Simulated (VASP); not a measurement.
# Ta2CoO6 (P4_2/mnm) in VASP: single point with r2SCAN+U

Aim: the single point of Ta2CoO6 with r2SCAN+U.

All numbers are computed with VASP 6.6.1; they aren't measurements. Logs are shortened: lines on timing, memory, paths and dates and some standing lists are left out, and cuts for length are marked.

### 1 The cell of the first run

Symmetry: P4_2/mnm, No. 136, tetragonal system. Conventional cell: a = 4.736 Å, b = 4.736 Å, c = 9.171 Å, α = 90.00°, β = 90.00°, γ = 90.00°. Ta (site symmetry 2mm) has 6 O at 1.97 to 2.01 Å within 2.6 Å. Co (site symmetry mmm) has 6 O at 2.08 to 2.10 Å within 2.8 Å. O (site symmetry m2m) has 2 Ta at 2.01 Å and 1 Co at 2.08 Å and 1 O at 2.53 Å within 2.7 Å. Within 2.6 Å of O (site symmetry m) lie 2 Ta at 1.97 to 1.99 Å and 1 Co at 2.10 Å.

### 2 Single point, r2SCAN+U

POSCAR reads:

```
Ta2CoO6
1.0
    4.7358000000      0.0000000000      0.0000000000
    0.0000000000      4.7358000000      0.0000000000
    0.0000000000      0.0000000000      9.1708000000
Ta Co O
4 2 12
Direct
    0.0000000000      0.0000000000      0.3304000000
    0.5000000000      0.5000000000      0.8304000000
    0.5000000000      0.5000000000      0.1696000000
    0.0000000000      0.0000000000      0.6696000000
    0.0000000000      0.0000000000      0.0000000000
    0.5000000000      0.5000000000      0.5000000000
    0.3109000000      0.3109000000      0.0000000000
    0.1891000000      0.8109000000      0.5000000000
    0.6891000000      0.6891000000      0.0000000000
    0.8109000000      0.1891000000      0.5000000000
    0.2967000000      0.2967000000      0.3255000000
    0.2033000000      0.7967000000      0.8255000000
    0.7033000000      0.7033000000      0.3255000000
    0.7967000000      0.2033000000      0.8255000000
    0.7967000000      0.2033000000      0.1745000000
    0.7033000000      0.7033000000      0.6745000000
    0.2033000000      0.7967000000      0.1745000000
    0.2967000000      0.2967000000      0.6745000000
```

INCAR.step1 reads:

```
  PREC = Accurate
  ENCUT = 520
  ISMEAR = -1
  SIGMA = 0.05
  LREAL = Auto
  LASPH = True
  NELM = 150
  LMAXMIX = 4
  LDAU = True
  LDAUTYPE = 2
  LDAUL = -1 2 -1
  LDAUU = 0 3 0
  LDAUJ = 0 0 0
  NBANDS = 82
  GGA = PE
  ALGO = Normal
  EDIFF = 1E-4
  LWAVE = True
  LCHARG = False
```

INCAR.step2 reads:

```
  PREC = Accurate
  ENCUT = 520
  EDIFF = 1E-6
  ISMEAR = -1
  SIGMA = 0.05
  LREAL = Auto
  LASPH = True
  NELM = 150
  ALGO = Normal
  ISIF = 2
  LWAVE = False
  LCHARG = False
  LMAXMIX = 4
  LDAU = True
  LDAUTYPE = 2
  LDAUL = -1 2 -1
  LDAUU = 0 3 0
  LDAUJ = 0 0 0
  LDAUPRINT = 1
  METAGGA = R2SCAN
  LMIXTAU = True
  NBANDS = 82
  ISTART = 1
```

KPOINTS reads:

```
regular mesh
0
Gamma
  6 6 3
```

Potentials or basis: VASP PAW PBE potentials, release 64 (Ta_pv, Co, O).

Run with:

```console
$ cat potpaw_PBE.64/Ta_pv/POTCAR potpaw_PBE.64/Co/POTCAR potpaw_PBE.64/O/POTCAR > POTCAR
$ cp INCAR.step1 INCAR
$ mpirun -np 1 vasp_std > vasp.out
$ cp INCAR.step2 INCAR
$ mpirun -np 1 vasp_std > vasp.out
```

OUTCAR:

```text
PREC = Accurate
   ENCUT = 520
   EDIFF = 1E-6
   ISMEAR = -1
   LREAL = Auto
   LASPH = True
   NELM = 150
   ISIF = 2
   METAGGA = R2SCAN
   ISTART = 1

 ion  position               nearest neighbor table
   1  0.000  0.000  0.330-  15 1.97  17 1.97  11 1.99  13 1.99   8 2.01  10 2.01   5 3.03   4 3.11

   2  0.500  0.500  0.830-  16 1.97  18 1.97  12 1.99  14 1.99   7 2.01   9 2.01   6 3.03   3 3.11

   3  0.500  0.500  0.170-  11 1.97  13 1.97  15 1.99  17 1.99   7 2.01   9 2.01   6 3.03   2 3.11
[... 7 lines left out ...]
   7  0.311  0.311  0.000-   2 2.01   3 2.01   5 2.08
   8  0.189  0.811  0.500-   1 2.01   4 2.01   6 2.08
   9  0.689  0.689  0.000-   2 2.01   3 2.01   5 2.08
  10  0.811  0.189  0.500-   1 2.01   4 2.01   6 2.08
  11  0.297  0.297  0.325-   3 1.97   1 1.99   6 2.10
  12  0.203  0.797  0.825-   4 1.97   2 1.99   5 2.10
  13  0.703  0.703  0.325-   3 1.97   1 1.99   6 2.10
  14  0.797  0.203  0.825-   4 1.97   2 1.99   5 2.10
  15  0.797  0.203  0.175-   1 1.97   3 1.99   5 2.10
  16  0.703  0.703  0.675-   2 1.97   4 1.99   6 2.10
  17  0.203  0.797  0.175-   1 1.97   3 1.99   5 2.10
  18  0.297  0.297  0.675-   2 1.97   4 1.99   6 2.10

  LATTYP: Found a simple tetragonal cell.
 ALAT       =     4.7358000000
 C/A-ratio  =     1.9364838042

  Lattice vectors:

 A1 = (   4.7358000000,   0.0000000000,   0.0000000000)
 A2 = (   0.0000000000,   4.7358000000,   0.0000000000)
 A3 = (   0.0000000000,   0.0000000000,   9.1708000000)

Analysis of symmetry for initial positions (statically):
=====================================================================
 Subroutine PRICEL returns:
 Original cell was already a primitive cell.

 Routine SETGRP: Setting up the symmetry group for a
 simple tetragonal supercell.

 Subroutine GETGRP returns: Found 16 space group operations
 (whereof  8 operations were pure point group operations)
 out of a pool of 16 trial point group operations.

The static configuration has the point symmetry D_2h.
 The point group associated with its full space group is D_4h.

Analysis of symmetry for dynamics (positions and initial velocities):
=====================================================================
 Subroutine PRICEL returns:
 Original cell was already a primitive cell.

 Routine SETGRP: Setting up the symmetry group for a
 simple tetragonal supercell.

 Subroutine GETGRP returns: Found 16 space group operations
 (whereof  8 operations were pure point group operations)
 out of a pool of 16 trial point group operations.

The dynamic configuration has the point symmetry D_2h.
 The point group associated with its full space group is D_4h.

 Subroutine INISYM returns: Found 16 space group operations
 (whereof  8 operations are pure point group operations),
 and found     1 'primitive' translations

----------------------------------------------------------------------------------------

                                     Primitive cell

  volume of cell :     205.6809

  direct lattice vectors                    reciprocal lattice vectors
     4.735800000  0.000000000  0.000000000     0.211157566  0.000000000  0.000000000
     0.000000000  4.735800000  0.000000000     0.000000000  0.211157566  0.000000000
     0.000000000  0.000000000  9.170800000     0.000000000  0.000000000  0.109041741

  length of vectors
     4.735800000  4.735800000  9.170800000     0.211157566  0.211157566  0.109041741
[... 144 lines left out ...]
  energy-cutoff  :      520.00
  volume of cell :      205.68
 maximum number of plane-waves:      5560
 NGX is ok and might be reduce to    36
   NGX = 17   NGY = 17   NGZ = 35

atom =   5  type =  2  l = 2

 onsite density matrix

spin component  1

  0.6565  0.0000  0.1776  0.0000 -0.0000
  0.0000  0.5711  0.0000  0.3904  0.0000
  0.1776  0.0000  0.8565  0.0000 -0.0000
  0.0000  0.3904  0.0000  0.5711  0.0000
 -0.0000  0.0000 -0.0000  0.0000  0.9588

spin component  2

  0.6565  0.0000  0.1776  0.0000 -0.0000
  0.0000  0.5711  0.0000  0.3904  0.0000
  0.1776  0.0000  0.8565  0.0000 -0.0000
  0.0000  0.3904  0.0000  0.5711  0.0000
 -0.0000  0.0000 -0.0000  0.0000  0.9588

 occupancies and eigenvectors

  o =  0.1807  v =  0.0000 -0.7071  0.0000  0.7071  0.0000  0.0000  0.0000  0.0000  0.0000  0.0000      0.0000  0.0000  0.0000  0.0000  0.0000  0.0000  0.0000  0.0000  0.0000  0.0000
  o =  0.1807  v =  0.0000  0.0000  0.0000  0.0000  0.0000  0.0000 -0.7071  0.0000  0.7071  0.0000      0.0000  0.0000  0.0000  0.0000  0.0000  0.0000  0.0000  0.0000  0.0000  0.0000
  o =  0.5527  v =  0.0000  0.0000  0.0000  0.0000  0.0000 -0.8634  0.0000  0.5046  0.0000 -0.0000      0.0000  0.0000  0.0000  0.0000  0.0000  0.0000  0.0000  0.0000  0.0000  0.0000
  o =  0.5527  v = -0.8634  0.0000  0.5046  0.0000 -0.0000  0.0000  0.0000  0.0000  0.0000  0.0000      0.0000  0.0000  0.0000  0.0000  0.0000  0.0000  0.0000  0.0000  0.0000  0.0000
  o =  0.9588  v =  0.0000 -0.0000 -0.0000  0.0000 -1.0000  0.0000  0.0000  0.0000  0.0000  0.0000      0.0000  0.0000  0.0000  0.0000  0.0000  0.0000  0.0000  0.0000  0.0000  0.0000
  o =  0.9588  v =  0.0000  0.0000  0.0000  0.0000  0.0000  0.0000 -0.0000 -0.0000  0.0000 -1.0000      0.0000  0.0000  0.0000  0.0000  0.0000  0.0000  0.0000  0.0000  0.0000  0.0000
  o =  0.9603  v = -0.5046  0.0000 -0.8634  0.0000  0.0000  0.0000  0.0000  0.0000  0.0000  0.0000      0.0000  0.0000  0.0000  0.0000  0.0000  0.0000  0.0000  0.0000  0.0000  0.0000
  o =  0.9603  v =  0.0000  0.0000  0.0000  0.0000  0.0000 -0.5046  0.0000 -0.8634  0.0000  0.0000      0.0000  0.0000  0.0000  0.0000  0.0000  0.0000  0.0000  0.0000  0.0000  0.0000
  o =  0.9614  v =  0.0000  0.0000  0.0000  0.0000  0.0000  0.0000  0.7071 -0.0000  0.7071 -0.0000      0.0000  0.0000  0.0000  0.0000  0.0000  0.0000  0.0000  0.0000  0.0000  0.0000
  o =  0.9614  v =  0.0000  0.7071 -0.0000  0.7071 -0.0000  0.0000  0.0000  0.0000  0.0000  0.0000      0.0000  0.0000  0.0000  0.0000  0.0000  0.0000  0.0000  0.0000  0.0000  0.0000

atom =   6  type =  2  l = 2

 onsite density matrix

spin component  1

  0.6565  0.0000 -0.1776  0.0000 -0.0000
  0.0000  0.5711  0.0000 -0.3904  0.0000
 -0.1776  0.0000  0.8565  0.0000 -0.0000
  0.0000 -0.3904  0.0000  0.5711  0.0000
 -0.0000  0.0000 -0.0000  0.0000  0.9588

spin component  2

  0.6565  0.0000 -0.1776  0.0000 -0.0000
  0.0000  0.5711  0.0000 -0.3904  0.0000
 -0.1776  0.0000  0.8565  0.0000 -0.0000
  0.0000 -0.3904  0.0000  0.5711  0.0000
 -0.0000  0.0000 -0.0000  0.0000  0.9588

 occupancies and eigenvectors

  o =  0.1807  v =  0.0000  0.7071  0.0000  0.7071 -0.0000  0.0000  0.0000  0.0000  0.0000  0.0000      0.0000  0.0000  0.0000  0.0000  0.0000  0.0000  0.0000  0.0000  0.0000  0.0000
  o =  0.1807  v =  0.0000  0.0000  0.0000  0.0000  0.0000  0.0000  0.7071  0.0000  0.7071 -0.0000      0.0000  0.0000  0.0000  0.0000  0.0000  0.0000  0.0000  0.0000  0.0000  0.0000
  o =  0.5527  v =  0.0000  0.0000  0.0000  0.0000  0.0000 -0.8634  0.0000 -0.5046  0.0000 -0.0000      0.0000  0.0000  0.0000  0.0000  0.0000  0.0000  0.0000  0.0000  0.0000  0.0000
  o =  0.5527  v = -0.8634  0.0000 -0.5046  0.0000 -0.0000  0.0000  0.0000  0.0000  0.0000  0.0000      0.0000  0.0000  0.0000  0.0000  0.0000  0.0000  0.0000  0.0000  0.0000  0.0000
  o =  0.9588  v =  0.0000  0.0000  0.0000 -0.0000 -1.0000  0.0000  0.0000  0.0000  0.0000  0.0000      0.0000  0.0000  0.0000  0.0000  0.0000  0.0000  0.0000  0.0000  0.0000  0.0000
  o =  0.9588  v =  0.0000  0.0000  0.0000  0.0000  0.0000  0.0000  0.0000  0.0000 -0.0000 -1.0000      0.0000  0.0000  0.0000  0.0000  0.0000  0.0000  0.0000  0.0000  0.0000  0.0000
  o =  0.9603  v =  0.0000  0.0000  0.0000  0.0000  0.0000 -0.5046  0.0000  0.8634  0.0000  0.0000      0.0000  0.0000  0.0000  0.0000  0.0000  0.0000  0.0000  0.0000  0.0000  0.0000
  o =  0.9603  v = -0.5046  0.0000  0.8634  0.0000  0.0000  0.0000  0.0000  0.0000  0.0000  0.0000      0.0000  0.0000  0.0000  0.0000  0.0000  0.0000  0.0000  0.0000  0.0000  0.0000
  o =  0.9614  v =  0.0000  0.7071 -0.0000 -0.7071  0.0000  0.0000  0.0000  0.0000  0.0000  0.0000      0.0000  0.0000  0.0000  0.0000  0.0000  0.0000  0.0000  0.0000  0.0000  0.0000
  o =  0.9614  v =  0.0000  0.0000  0.0000  0.0000  0.0000  0.0000  0.7071 -0.0000 -0.7071  0.0000      0.0000  0.0000  0.0000  0.0000  0.0000  0.0000  0.0000  0.0000  0.0000  0.0000

 number of electron     133.9999984 magnetization

 Free energy of the ion-electron system (eV)
  ---------------------------------------------------
  ext. energy  EPLUGINS =         0.00000000
  ---------------------------------------------------
  free energy    TOTEN  =      -334.42445810 eV

  energy without entropy =     -334.38911157  energy(sigma->0) =     -334.40678483

 E-fermi :   5.1819     XC(G=0): -11.9931

 val. band max:        5.1785931576   @ k =   0.1667   0.0000   0.3333
 cond. band min:       5.2331087023   @ k =   0.3333   0.0000   0.3333
 fundamental gap:      0.0545155446
 Fermi energy:         5.1818734081

 k-point     1 :       0.0000    0.0000    0.0000
  band No.  band energies     occupation
      1     -33.1842      2.00000
      2     -33.1587      2.00000
      3     -33.0346      2.00000
      4     -33.0346      2.00000
      5     -32.9991      2.00000
      6     -32.9991      2.00000
[... 1629 lines left out ...]
     78       7.4717      0.00000
     79       7.5000      0.00000
 [bands above 79 left out]

------------------------ aborting loop because EDIFF is reached ----------------------------------------

  FORCE on cell =-STRESS in cart. coord.  units (eV):
  Direction    XX          YY          ZZ          XY          YZ          ZX
  --------------------------------------------------------------------------------------
  -------------------------------------------------------------------------------------
  Total       -1.6947463     -1.6947463    -10.4480760      0.0000000      0.0000000      0.0000000
  in kB      -13.2014416    -13.2014416    -81.3866136      0.0000000      0.0000000      0.0000000
  external PRESSURE =     -35.9298322 kB  Pullay stress =       0.0000000 kB

 VOLUME and BASIS-vectors are now :
 -----------------------------------------------------------------------------
  energy-cutoff  :      520.00
  volume of cell :      205.68
      direct lattice vectors                 reciprocal lattice vectors
     4.735800000  0.000000000  0.000000000     0.211157566  0.000000000  0.000000000
     0.000000000  4.735800000  0.000000000     0.000000000  0.211157566  0.000000000
     0.000000000  0.000000000  9.170800000     0.000000000  0.000000000  0.109041741

 POSITION                                       TOTAL-FORCE (eV/Angst)
 -----------------------------------------------------------------------------------
      0.00000      0.00000      3.03003        -0.000000      0.000000      1.033562
      2.36790      2.36790      7.61543        -0.000000      0.000000      1.033562
      2.36790      2.36790      1.55537        -0.000000      0.000000     -1.033562
      0.00000      0.00000      6.14077        -0.000000      0.000000     -1.033562
      0.00000      0.00000      0.00000        -0.000000      0.000000     -0.000000
      2.36790      2.36790      4.58540        -0.000000      0.000000     -0.000000
[... 10 lines left out ...]
      0.96279      3.77301      1.60030        -0.475450      0.475450     -0.666342
      1.40511      1.40511      6.18570         0.475450      0.475450     -0.666342
 -----------------------------------------------------------------------------------
    total drift:                                0.000000     -0.000000      0.000000

  FREE ENERGIE OF THE ION-ELECTRON SYSTEM (eV)
  ---------------------------------------------------
  free  energy   TOTEN  =      -334.4244581004 eV

  energy  without entropy=     -334.3891115678  energy(sigma->0) =     -334.40678483
```

Wall time 49 min (1 thread of Oxide Virtual Turin-like, shared host); peak memory 0.41 GiB.

What came out:

```yaml
Free_energy: -334.4245 eV
Pressure: -3.6 GPa
Largest_force: 1.034 eV/Å
Band_gap_on_the_k_mesh: zero (bands 67 and 68 overlap by 0.64 eV)
```

Forces in eV/Å, atoms in the order of the input:
```
Ta   0.000  0.000  1.034
Ta   0.000  0.000  1.034
Ta   0.000  0.000 -1.034
Ta   0.000  0.000 -1.034
Co   0.000  0.000  0.000
Co   0.000  0.000  0.000
O   -0.304 -0.304  0.000
O    0.304 -0.304  0.000
O    0.304  0.304  0.000
O   -0.304  0.304  0.000
O    0.475  0.475  0.666
O   -0.475  0.475  0.666
O   -0.475 -0.475  0.666
O    0.475 -0.475  0.666
O    0.475 -0.475 -0.666
O   -0.475 -0.475 -0.666
O   -0.475  0.475 -0.666
O    0.475  0.475 -0.666
```

Stress tensor (GPa, compression positive):
```
-1.32  0.00  0.00
 0.00 -1.32  0.00
 0.00  0.00 -8.14
```

Levels at points of the mesh, in eV from the Fermi level:
```csv
k point,band 64,band 65,band 66,band 67,band 68,band 69,band 70,band 71
"(0.00, 0.00, 0.00)",-2.69,-2.69,-2.64,-0.53,-0.11,0.34,0.34,0.72
"(0.50, 0.00, 0.00)",-2.75,-2.73,-2.73,0.24,0.24,0.56,0.56,1.15
"(0.50, 0.50, 0.00)",-2.88,-2.44,-2.44,-0.39,-0.39,0.33,0.33,1.88
```

Eigenvalues of the final occupation matrices:
| site | spin | trace | eigenvalues |
| --- | --- | --- | --- |
| site 5 d | 1 | 3.61 | 0.18 0.55 0.96 0.96 0.96 |
| site 5 d | 2 | 3.61 | 0.18 0.55 0.96 0.96 0.96 |
| site 6 d | 1 | 3.61 | 0.18 0.55 0.96 0.96 0.96 |
| site 6 d | 2 | 3.61 | 0.18 0.55 0.96 0.96 0.96 |

Caveat: the stress differs along the axes, from -8 to -1 GPa; the PAW data sets were made with another functional, which shifts forces and pressure a little; spin-orbit coupling is left out, which moves the levels of the heavy elements; the run has no spin polarisation; U without spin polarisation on a metal has little footing. Spin polarisation is off, so any magnetic state and its effect on volume and gap are missing.

The gap in the log of VASP goes by the Fermi energy; the results here count the filled bands.